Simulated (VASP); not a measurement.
A run of VASP 6.6.1:

INCAR

```
SYSTEM = ScIr
ALGO = Fast ; EDIFF = 1E-6
EDIFFG = -0.01 ; ENCUT = 600
GGA = PE ; IBRION = 2
ISIF = 3 ; ISMEAR = 0
LASPH = .True. ; LCHARG = .False.
LREAL = .False. ; LWAVE = .False.
NELM = 100 ; NSW = 80
PREC = Accurate ; SIGMA = 0.1
```

Contents of KPOINTS:

```
k-points
0
Gamma
  12 12 12
  0 0 0
```

The input POSCAR:

```
ScIr
1.0
    3.2868300931      0.0000000000      0.0000000000
    0.0000000000      3.2868300931      0.0000000000
    0.0000000000      0.0000000000      3.2868300931
Sc Ir
1 1
Direct
    0.5000000000      0.5000000000      0.5000000000
    0.0000000000      0.0000000000      0.0000000000
```

Potentials or basis: VASP PAW PBE potentials, release 64 (Sc_sv, Ir).

Launch:

```sh
$ cat potpaw_PBE.64/Sc_sv/POTCAR potpaw_PBE.64/Ir/POTCAR > POTCAR
$ mpirun -np 1 vasp_std > vasp.out
```

Hardware: 1 thread of Intel(R) Xeon(R) Platinum 8488C (Sapphire Rapids) (shared host).

How long does it take, and how much memory?

Wall time 94 s on 1 thread of Intel(R) Xeon(R) Platinum 8488C (Sapphire Rapids) (shared host), peak memory 0.21 GiB. Counts: scf iterations 47, k points 84, ion steps 4.
